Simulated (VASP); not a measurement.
# YHg2 (P6/mmm) in VASP: notebook, part 2 of 2

VASP 6.6.1.

**3. Electric field gradients, PBEsol (24.16 Å³/atom)**

This run uses another cell than the first one, of 24.16 Å³/atom.

INCAR reads:

```
PREC = Accurate ; ENCUT = 410
EDIFF = 1E-8 ; ISMEAR = -1
SIGMA = 0.03 ; LREAL = False
LASPH = True ; NELM = 120
ALGO = Normal ; ISIF = 2
LWAVE = False ; LCHARG = False
GGA = PS ; LEFG = True
NBANDS = 32 ; GGA_COMPAT = False
```

KPOINTS reads:

```
Automatic mesh
0
Gamma
  10 10 12
```

POSCAR reads:

```
YHg2
1.0
    4.8337847434      0.0000000000      0.0000000000
   -2.4168923717      4.1861803842      0.0000000000
    0.0000000000      0.0000000000      3.5825316519
Y Hg
1 2
Direct
    0.0000000000      0.0000000000      0.0000000000
    0.3333333333      0.6666666667      0.5000000000
    0.6666666667      0.3333333333      0.5000000000
```

Potentials or basis: VASP PAW PBE potentials, release 64 (Y_sv, Hg_sv_GW).

Started as:

```console
> cat potpaw_PBE.64/Y_sv/POTCAR potpaw_PBE.64/Hg_sv_GW/POTCAR > POTCAR
> mpirun -np 1 vasp_std > vasp.out
```

OUTCAR:

```text
PREC = Accurate
   ENCUT = 410
   EDIFF = 1E-8
   ISMEAR = -1
   LREAL = False
   LASPH = True
   NELM = 120
   ISIF = 2
   GGA = PS

 ion  position               nearest neighbor table
   1  0.000  0.000  0.000-   2 3.32   3 3.32   2 3.32   3 3.32   2 3.32   2 3.32   3 3.32   3 3.32
                             3 3.32   3 3.32   2 3.32   2 3.32
   2  0.333  0.667  0.500-   3 2.79   3 2.79   3 2.79   1 3.32   1 3.32   1 3.32   1 3.32   1 3.32
                             1 3.32
   3  0.667  0.333  0.500-   2 2.79   2 2.79   2 2.79   1 3.32   1 3.32   1 3.32   1 3.32   1 3.32
                             1 3.32

  LATTYP: Found a hexagonal cell.
 ALAT       =     4.8337847434
 C/A-ratio  =     0.7411442259
[... 1067 lines left out ...]
 ion       V_xx      V_yy      V_zz      V_xy      V_xz      V_yz
---------------------------------------------------------------------
   1       8.531     8.531   -17.062    -0.000    -0.000    -0.000
   2    -157.805  -157.807   315.612    -0.002     0.000    -0.000
   3    -157.805  -157.807   315.612    -0.002     0.000     0.000
---------------------------------------------------------------------

 Electric field gradients after diagonalization (V/A^2)
 (convention: |V_zz| > |V_xx| > |V_yy|)
----------------------------------------------------------------------
 ion       V_xx      V_yy      V_zz     asymmetry (V_yy - V_xx)/ V_zz
----------------------------------------------------------------------
   1       8.531     8.531   -17.062       0.000
   2    -157.809  -157.804   315.612       0.000
   3    -157.809  -157.804   315.612       0.000
----------------------------------------------------------------------

           NMR quadrupolar parameters

 Cq : quadrupolar parameter    Cq=e*Q*V_zz/h
 eta: asymmetry parameters     (V_yy - V_xx)/ V_zz
 Q  : nuclear electric quadrupole moment in mb (millibarn)
----------------------------------------------------------------------
 ion       Cq(MHz)       eta       Q (mb)
----------------------------------------------------------------------
   1      -0.041       0.000       1.000
   2       0.763       0.000       1.000
   3       0.763       0.000       1.000
----------------------------------------------------------------------
```

OSZICAR:

```text
N       E                     dE             d eps       ncg     rms          rms(c)
DAV:   1     0.750465019124E+03    0.75047E+03   -0.29104E+04  7232   0.161E+03
DAV:   2     0.707208615939E+02   -0.67974E+03   -0.63893E+03  6296   0.805E+02
DAV:   3    -0.494769851268E+01   -0.75669E+02   -0.73553E+02  8936   0.201E+02
DAV:   4    -0.101200457287E+02   -0.51723E+01   -0.51528E+01  9928   0.699E+01
DAV:   5    -0.102687398187E+02   -0.14869E+00   -0.14856E+00  9128   0.937E+00    0.687E+01
DAV:   6    -0.966265918199E+01    0.60608E+00   -0.15420E+00  9248   0.143E+01    0.402E+01
DAV:   7    -0.957293926266E+01    0.89720E-01   -0.58647E-01  7552   0.472E+00    0.243E+00
DAV:   8    -0.956575964150E+01    0.71796E-02   -0.67496E-02  8920   0.190E+00    0.978E-01
DAV:   9    -0.956531660340E+01    0.44304E-03   -0.75551E-03  8128   0.757E-01    0.207E-01
DAV:  10    -0.956526664924E+01    0.49954E-04   -0.53938E-04  8424   0.228E-01    0.968E-02
DAV:  11    -0.956527130101E+01   -0.46518E-05   -0.14286E-04  8440   0.734E-02    0.600E-02
DAV:  12    -0.956527031948E+01    0.98153E-06   -0.12066E-05  8936   0.197E-02    0.189E-02
DAV:  13    -0.956526954563E+01    0.77385E-06   -0.18320E-06  7768   0.872E-03    0.598E-03
DAV:  14    -0.956526952163E+01    0.23998E-07   -0.90387E-08  7608   0.251E-03    0.123E-03
DAV:  15    -0.956526950890E+01    0.12729E-07   -0.38123E-09  5152   0.538E-04    0.129E-03
DAV:  16    -0.956526952548E+01   -0.16586E-07   -0.20809E-09  4496   0.362E-04    0.276E-04
DAV:  17    -0.956526953468E+01   -0.91968E-08   -0.62527E-10  4136   0.266E-04
   1 F= -.95652695E+01 E0= -.95623655E+01  d E =-.580809E-02
```

Wall time 73 s (1 thread of AMD EPYC 9R45 (Zen 5), shared host); peak memory 0.28 GiB.

What came out:

| Quantity | Value |
| --- | --- |
| Free energy | -9.5653 eV |
| Pressure | -4.5 GPa |
| Band gap on the k mesh | zero (an odd number of electrons rules out a gap without spin polarisation) |
| Largest electric field gradient by atom | Y -17.1; Hg +315.6 V/Å² |

Electric field gradients, principal values (V/Å²):
```tsv
atom	least	middle	greatest (by size)
1 Y	8.531	8.531	-17.062
2 Hg	-157.804	-157.809	315.612
3 Hg	-157.804	-157.809	315.612
```

Caveat: the cell stands under tension; without QUAD_EFG the Cq values of the log hold for a quadrupole moment of 1 mb, not for the nuclei; the PAW data sets were made with another functional, which shifts forces and pressure a little; spin-orbit coupling is left out, which moves the levels of the heavy elements.

**4. Electric field gradients, PBEsol (24.63 Å³/atom)**

This run uses another cell than the first one, of 24.63 Å³/atom.

INCAR reads:

```
PREC = Accurate
ENCUT = 410
EDIFF = 1E-8
ISMEAR = -1
SIGMA = 0.03
LREAL = F
LASPH = T
NELM = 120
ALGO = Normal
ISIF = 2
LWAVE = F
LCHARG = F
GGA = PS
LEFG = T
NBANDS = 32
GGA_COMPAT = F
```

KPOINTS is that of step 3.

POSCAR reads:

```
YHg2
1.0
    4.8645740113      0.0000000000      0.0000000000
   -2.4322870057      4.2128446724      0.0000000000
    0.0000000000      0.0000000000      3.6053509401
Y Hg
1 2
Direct
    0.0000000000      0.0000000000      0.0000000000
    0.3333333333      0.6666666667      0.5000000000
    0.6666666667      0.3333333333      0.5000000000
```

Potentials or basis: VASP PAW PBE potentials, release 64 (Y_sv, Hg_sv_GW).

Started as:

```console
> cat potpaw_PBE.64/Y_sv/POTCAR potpaw_PBE.64/Hg_sv_GW/POTCAR > POTCAR
> mpirun -np 1 vasp_std > vasp.out
```

OUTCAR:

```text
PREC = Accurate
   ENCUT = 410
   EDIFF = 1E-8
   ISMEAR = -1
   LREAL = F
   LASPH = T
   NELM = 120
   ISIF = 2
   GGA = PS

 ion  position               nearest neighbor table
   1  0.000  0.000  0.000-   2 3.34   3 3.34   2 3.34   3 3.34   3 3.34   3 3.34   2 3.34   2 3.34
                             3 3.34   3 3.34   2 3.34   2 3.34
   2  0.333  0.667  0.500-   3 2.81   3 2.81   3 2.81   1 3.34   1 3.34   1 3.34   1 3.34   1 3.34
                             1 3.34
   3  0.667  0.333  0.500-   2 2.81   2 2.81   2 2.81   1 3.34   1 3.34   1 3.34   1 3.34   1 3.34
                             1 3.34

  LATTYP: Found a hexagonal cell.
 ALAT       =     4.8645740113
 C/A-ratio  =     0.7411442259

  Lattice vectors:

 A1 = (   4.8645740113,   0.0000000000,   0.0000000000)
 A2 = (  -2.4322870057,   4.2128446724,   0.0000000000)
 A3 = (   0.0000000000,   0.0000000000,   3.6053509401)

Analysis of symmetry for initial positions (statically):
=====================================================================
 Subroutine PRICEL returns:
 Original cell was already a primitive cell.

 Routine SETGRP: Setting up the symmetry group for a
 hexagonal supercell.

 Subroutine GETGRP returns: Found 24 space group operations
 (whereof 24 operations were pure point group operations)
 out of a pool of 24 trial point group operations.

The static configuration has the point symmetry D_6h.

Analysis of symmetry for dynamics (positions and initial velocities):
=====================================================================
 Subroutine PRICEL returns:
 Original cell was already a primitive cell.

 Routine SETGRP: Setting up the symmetry group for a
 hexagonal supercell.

 Subroutine GETGRP returns: Found 24 space group operations
 (whereof 24 operations were pure point group operations)
 out of a pool of 24 trial point group operations.

The dynamic configuration has the point symmetry D_6h.

 Subroutine INISYM returns: Found 24 space group operations
 (whereof 24 operations are pure point group operations),
 and found     1 'primitive' translations

----------------------------------------------------------------------------------------

                                     Primitive cell

  volume of cell :      73.8870

  direct lattice vectors                    reciprocal lattice vectors
     4.864574011  0.000000000  0.000000000     0.205567846  0.118684651  0.000000000
    -2.432287006  4.212844672  0.000000000     0.000000000  0.237369302  0.000000000
     0.000000000  0.000000000  3.605350940     0.000000000  0.000000000  0.277365509

  length of vectors
     4.864574011  4.864574011  3.605350940     0.237369302  0.237369302  0.277365509

  position of ions in fractional coordinates (direct lattice)
     0.000000000  0.000000000  0.000000000
     0.333333333  0.666666667  0.500000000
     0.666666667  0.333333333  0.500000000

  ion indices of the primitive-cell ions
   primitive index   ion index
                 1           1
                 2           2
[... 81 lines left out ...]
   POTIM  = 0.5000    time-step for ionic-motion
   TEBEG  =    0.0;   TEEND  =   0.0 temperature during run
   PSTRESS=    0.0 pullay stress
   NELECT =      51.0000    total number of electrons
   NUPDOWN=      -1.0000    fix difference up-down
   EMIN   =  10.00;   EMAX   =-10.00  energy-range for DOS
   EFERMI =   0.00;   METHOD = LEGACY
   ISMEAR =    -1;   SIGMA  =   0.03  broadening in eV -4-tet -1-fermi 0-gaus
   EFERMI_NEDOS =   21; number of points for ismear=-14 and -15
   IALGO  =     38    algorithm
   IMIX   =      4    mixing-type and parameters
     AMIX     =   0.40;   BMIX     =  1.00
     AMIX_MAG =   1.60;   BMIX_MAG =  1.00
  volume/ion in A,a.u.               =      24.63       166.20
  Fermi-wavevector in a.u.,A,eV,Ry     =   1.446802  2.734058 28.480186  2.093235
  Thomas-Fermi vector in A             =   2.564829
   LORBIT       =      0    0 simple, 1 ext, 2 COOP (PROOUT), +10 PAW based schemes
   GGA     = PS    functional components
   LHFCALC =     F    Hartree Fock is set to
   AEXX    =    0.0000 exact exchange contribution
   IVDW    =     0    specifies the selected vdW correction
   LEPSILON=     F    determine dielectric tensor
   LRPA    =     F    only Hartree local field effects (RPA)
 non-spin polarized calculation
  energy-cutoff  :      410.00
  volume of cell :       73.89
 maximum number of plane-waves:      1416
   NGX = 17   NGY = 17   NGZ = 11

 number of electron      50.9999991 magnetization

 Free energy of the ion-electron system (eV)
  ---------------------------------------------------
  ext. energy  EPLUGINS =         0.00000000
  ---------------------------------------------------
  free energy    TOTEN  =        -9.53855124 eV

  energy without entropy =       -9.53265549  energy(sigma->0) =       -9.53560336

 E-fermi :   5.6459     XC(G=0): -11.1165

 val. band max:        5.6448988732   @ k =   0.4000   0.1000   0.3333
 cond. band min:       5.6464672448   @ k =   0.5000   0.0000   0.1667
 fundamental gap:      0.0015683716
 Fermi energy:         5.6458605522

 k-point     1 :       0.0000    0.0000    0.0000
  band No.  band energies     occupation
      1    -109.8972      2.00000
      2    -109.8902      2.00000
      3     -58.2186      2.00000
      4     -58.2186      2.00000
      5     -58.1596      2.00000
      6     -58.1459      2.00000
[... 829 lines left out ...]
     31      10.3906      0.00000
     32      12.9193      0.00000

 [... further k-points ...]

------------------------ aborting loop because EDIFF is reached ----------------------------------------

  FORCE on cell =-STRESS in cart. coord.  units (eV):
  Direction    XX          YY          ZZ          XY          YZ          ZX
  --------------------------------------------------------------------------------------
  -------------------------------------------------------------------------------------
  Total       -2.4239749     -2.4239749     -2.9781258      0.0000000      0.0000000     -0.0000000
  in kB      -52.5618802    -52.5618802    -64.5781817      0.0000000      0.0000000     -0.0000000
  external PRESSURE =     -56.5673140 kB  Pullay stress =       0.0000000 kB

 VOLUME and BASIS-vectors are now :
 -----------------------------------------------------------------------------
  energy-cutoff  :      410.00
  volume of cell :       73.89
      direct lattice vectors                 reciprocal lattice vectors
     4.864574011  0.000000000  0.000000000     0.205567846  0.118684651  0.000000000
    -2.432287006  4.212844672  0.000000000     0.000000000  0.237369302  0.000000000
     0.000000000  0.000000000  3.605350940     0.000000000  0.000000000  0.277365509

 POSITION                                       TOTAL-FORCE (eV/Angst)
 -----------------------------------------------------------------------------------
      0.00000      0.00000      0.00000         0.000000      0.000000      0.000000
     -0.00000      2.80856      1.80268         0.000000      0.000000      0.000000
      2.43229      1.40428      1.80268        -0.000000      0.000000      0.000000
 -----------------------------------------------------------------------------------
    total drift:                               -0.000000      0.000000      0.000000

  FREE ENERGIE OF THE ION-ELECTRON SYSTEM (eV)
  ---------------------------------------------------
  free  energy   TOTEN  =        -9.5385512374 eV

  energy  without entropy=       -9.5326554850  energy(sigma->0) =       -9.53560336

 Electric field gradients (V/A^2)
---------------------------------------------------------------------
 ion       V_xx      V_yy      V_zz      V_xy      V_xz      V_yz
---------------------------------------------------------------------
   1       8.971     8.970   -17.941    -0.000    -0.000    -0.000
   2    -153.027  -153.030   306.057    -0.003     0.000     0.000
   3    -153.027  -153.030   306.057    -0.003     0.000     0.000
---------------------------------------------------------------------

 Electric field gradients after diagonalization (V/A^2)
 (convention: |V_zz| > |V_xx| > |V_yy|)
----------------------------------------------------------------------
 ion       V_xx      V_yy      V_zz     asymmetry (V_yy - V_xx)/ V_zz
----------------------------------------------------------------------
   1       8.971     8.970   -17.941       0.000
   2    -153.032  -153.025   306.057       0.000
   3    -153.032  -153.025   306.057       0.000
----------------------------------------------------------------------

           NMR quadrupolar parameters

 Cq : quadrupolar parameter    Cq=e*Q*V_zz/h
 eta: asymmetry parameters     (V_yy - V_xx)/ V_zz
 Q  : nuclear electric quadrupole moment in mb (millibarn)
----------------------------------------------------------------------
 ion       Cq(MHz)       eta       Q (mb)
----------------------------------------------------------------------
   1      -0.043       0.000       1.000
   2       0.740       0.000       1.000
   3       0.740       0.000       1.000
----------------------------------------------------------------------
```

stdout:

```text
POSCAR found type information on POSCAR Y Hg
 POSCAR found :  2 types and       3 ions
 scaLAPACK will be used
 -----------------------------------------------------------------------------
|                                                                             |
|                                                                             |
|     You enforced a specific xc type in the INCAR file but a different       |
|     I HOPE YOU KNOW WHAT YOU ARE DOING!                                     |
|                                                                             |
 -----------------------------------------------------------------------------

 LDA part: xc-table for (Slater+PW92), standard interpolation
 POSCAR, INCAR and KPOINTS ok, starting setup
 FFT: planning ... GRIDC
 FFT: planning ... GRID_SOFT
 FFT: planning ... GRID
 WAVECAR not read
 entering main loop
ion   1

ion   2

ion   3
```

Wall time 2.7 min (1 thread of Intel Xeon Platinum 8259CL at 2.50GHz (Skylake/Cascade Lake), shared host); peak memory 0.31 GiB.

Results:

```
Free energy                             : -9.5386 eV
Pressure                                : -5.7 GPa
Band gap on the k mesh                  : zero (an odd number of electrons rules out a gap without spin polarisation)
Largest electric field gradient by atom : Y -17.9; Hg +306.1 V/Å²
```

Stress tensor (GPa, compression positive):
```
-5.26  0.00  0.00
 0.00 -5.26  0.00
 0.00  0.00 -6.46
```

Electric field gradients, principal values (V/Å²):
```csv
atom,least,middle,greatest (by size)
1 Y,8.970,8.971,-17.941
2 Hg,-153.025,-153.032,306.057
3 Hg,-153.025,-153.032,306.057
```

Caveat: the cell stands under tension; without QUAD_EFG the Cq values of the log hold for a quadrupole moment of 1 mb, not for the nuclei; the PAW data sets were made with another functional, which shifts forces and pressure a little; spin-orbit coupling is left out, which moves the levels of the heavy elements.

**5. Overview**

| cell | gap on the mesh (eV) | pressure (GPa) |
| --- | --- | --- |
| a = 4.676, b = 4.676, c = 3.536 Å, angles 90.0, 90.0, 120.0°, 3 atoms | none | 2.8 |
| a = 4.834, b = 4.834, c = 3.583 Å, angles 90.0, 90.0, 120.0°, 3 atoms | none | -4.5 |
| a = 4.865, b = 4.865, c = 3.605 Å, angles 90.0, 90.0, 120.0°, 3 atoms | none | -5.7 |

Alike in all rows: task electric field gradients; level PBEsol; potentials or basis VASP PAW PBE potentials, release 64 (Y_sv, Hg_sv_GW); no spin polarisation; k mesh 10 × 10 × 12; cutoff (eV) 410; smearing fermi-dirac 0.03 eV.

Caveats: the PAW data sets were made with another functional, which shifts forces and pressure a little; spin-orbit coupling is left out, which moves the levels of the heavy elements; the cell stands under tension (at least some runs); the stress differs along the axes, from -2 to 5 GPa (at least some runs).

Absolute energies hang on the potentials; compare differences alone.
